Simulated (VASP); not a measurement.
A run of VASP 6.6.1 is set up as follows.

File INCAR:

```
SYSTEM = Rb3Ge4Br12
PREC     = Accurate       ! precision mode
ENCUT    = 520            ! plane-wave cutoff, eV
EDIFF    = 1E-6           ! SCF threshold, eV
ISMEAR   = -1             ! smearing method
SIGMA    = 0.05           ! smearing width, eV
LREAL    = Auto         
LASPH    = .True.         ! aspherical terms in the spheres
NELM     = 100            ! most SCF steps
ALGO     = Normal         ! electronic algorithm
ISIF     = 2              ! what is computed and relaxed
LWAVE    = .False.        ! write WAVECAR
LCHARG   = .False.        ! write CHGCAR
GGA      = PE             ! functional
IVDW     = 12             ! dispersion correction
NBANDS   = 98             ! bands
NELECT   = 168.0
```

KPOINTS

```
Automatic mesh
0
Gamma
  1 1 1
  0 0 0
```

The input POSCAR:

```
Rb3Ge4Br12
1.0
   -6.2752220000     -7.6016960000      0.0000000000
    6.2752220000     -7.6016960000      0.0000000000
   -2.2651010000      0.0000000000      7.9938110000
Rb Ge Br
3 4 12
Direct
    0.9969695828      0.3572939921      0.7114003571
    0.4806232712      0.7616126719      0.6610614136
    0.5708588780      0.2523916177      0.2514445238
    0.1094895156      0.1164205970      0.0571692275
    0.9087066498      0.8472436013      0.9707760166
    0.6455693490      0.6080061689      0.0676273182
    0.3369690802      0.3667817670      0.9379631317
    0.8126056002      0.4090165221      0.1362804299
    0.1455630172      0.5861552730      0.9627448034
    0.8307580530      0.6408872219      0.7631528942
    0.9089420523      0.0566977207      0.3066872609
    0.0868349703      0.9105608740      0.7251610027
    0.1342560723      0.3355075173      0.2616649305
    0.3359458780      0.9843647474      0.0302734203
    0.6892848478      0.0282129317      0.9241649571
    0.3028105563      0.1955256045      0.7084730925
    0.3837982759      0.6079804008      0.2444891429
    0.5603730380      0.4316950479      0.7116755700
    0.7175275222      0.7784018073      0.2820181763
```

Potentials or basis: VASP PAW PBE potentials, release 64 (Rb_sv, Ge_d, Br).

Launch:

```sh
$ cat potpaw_PBE.64/Rb_sv/POTCAR potpaw_PBE.64/Ge_d/POTCAR potpaw_PBE.64/Br/POTCAR > POTCAR
$ mpirun -np 1 vasp_gam > vasp.out
```

(1) What does it give for the largest force?

(2) Estimate the band gap on the k mesh.

(3) What does it give for the dispersion energy per atom?

Results:

(1) 1.799 eV/Å.

(2) 2.59 eV, direct.

(3) -0.183 eV.

Caveat: the cell carries a net charge on a neutralising background, which shifts energy and pressure; the cell is charged against a uniform background, so pressure and absolute levels hang on convention.

Run time: the PBE+D3(BJ) single point behind this (19 atoms in its input) took 2.4 min of wall time on one MPI rank of Intel Xeon 6975P-C (Granite Rapids). The host was shared, so the time is rough.
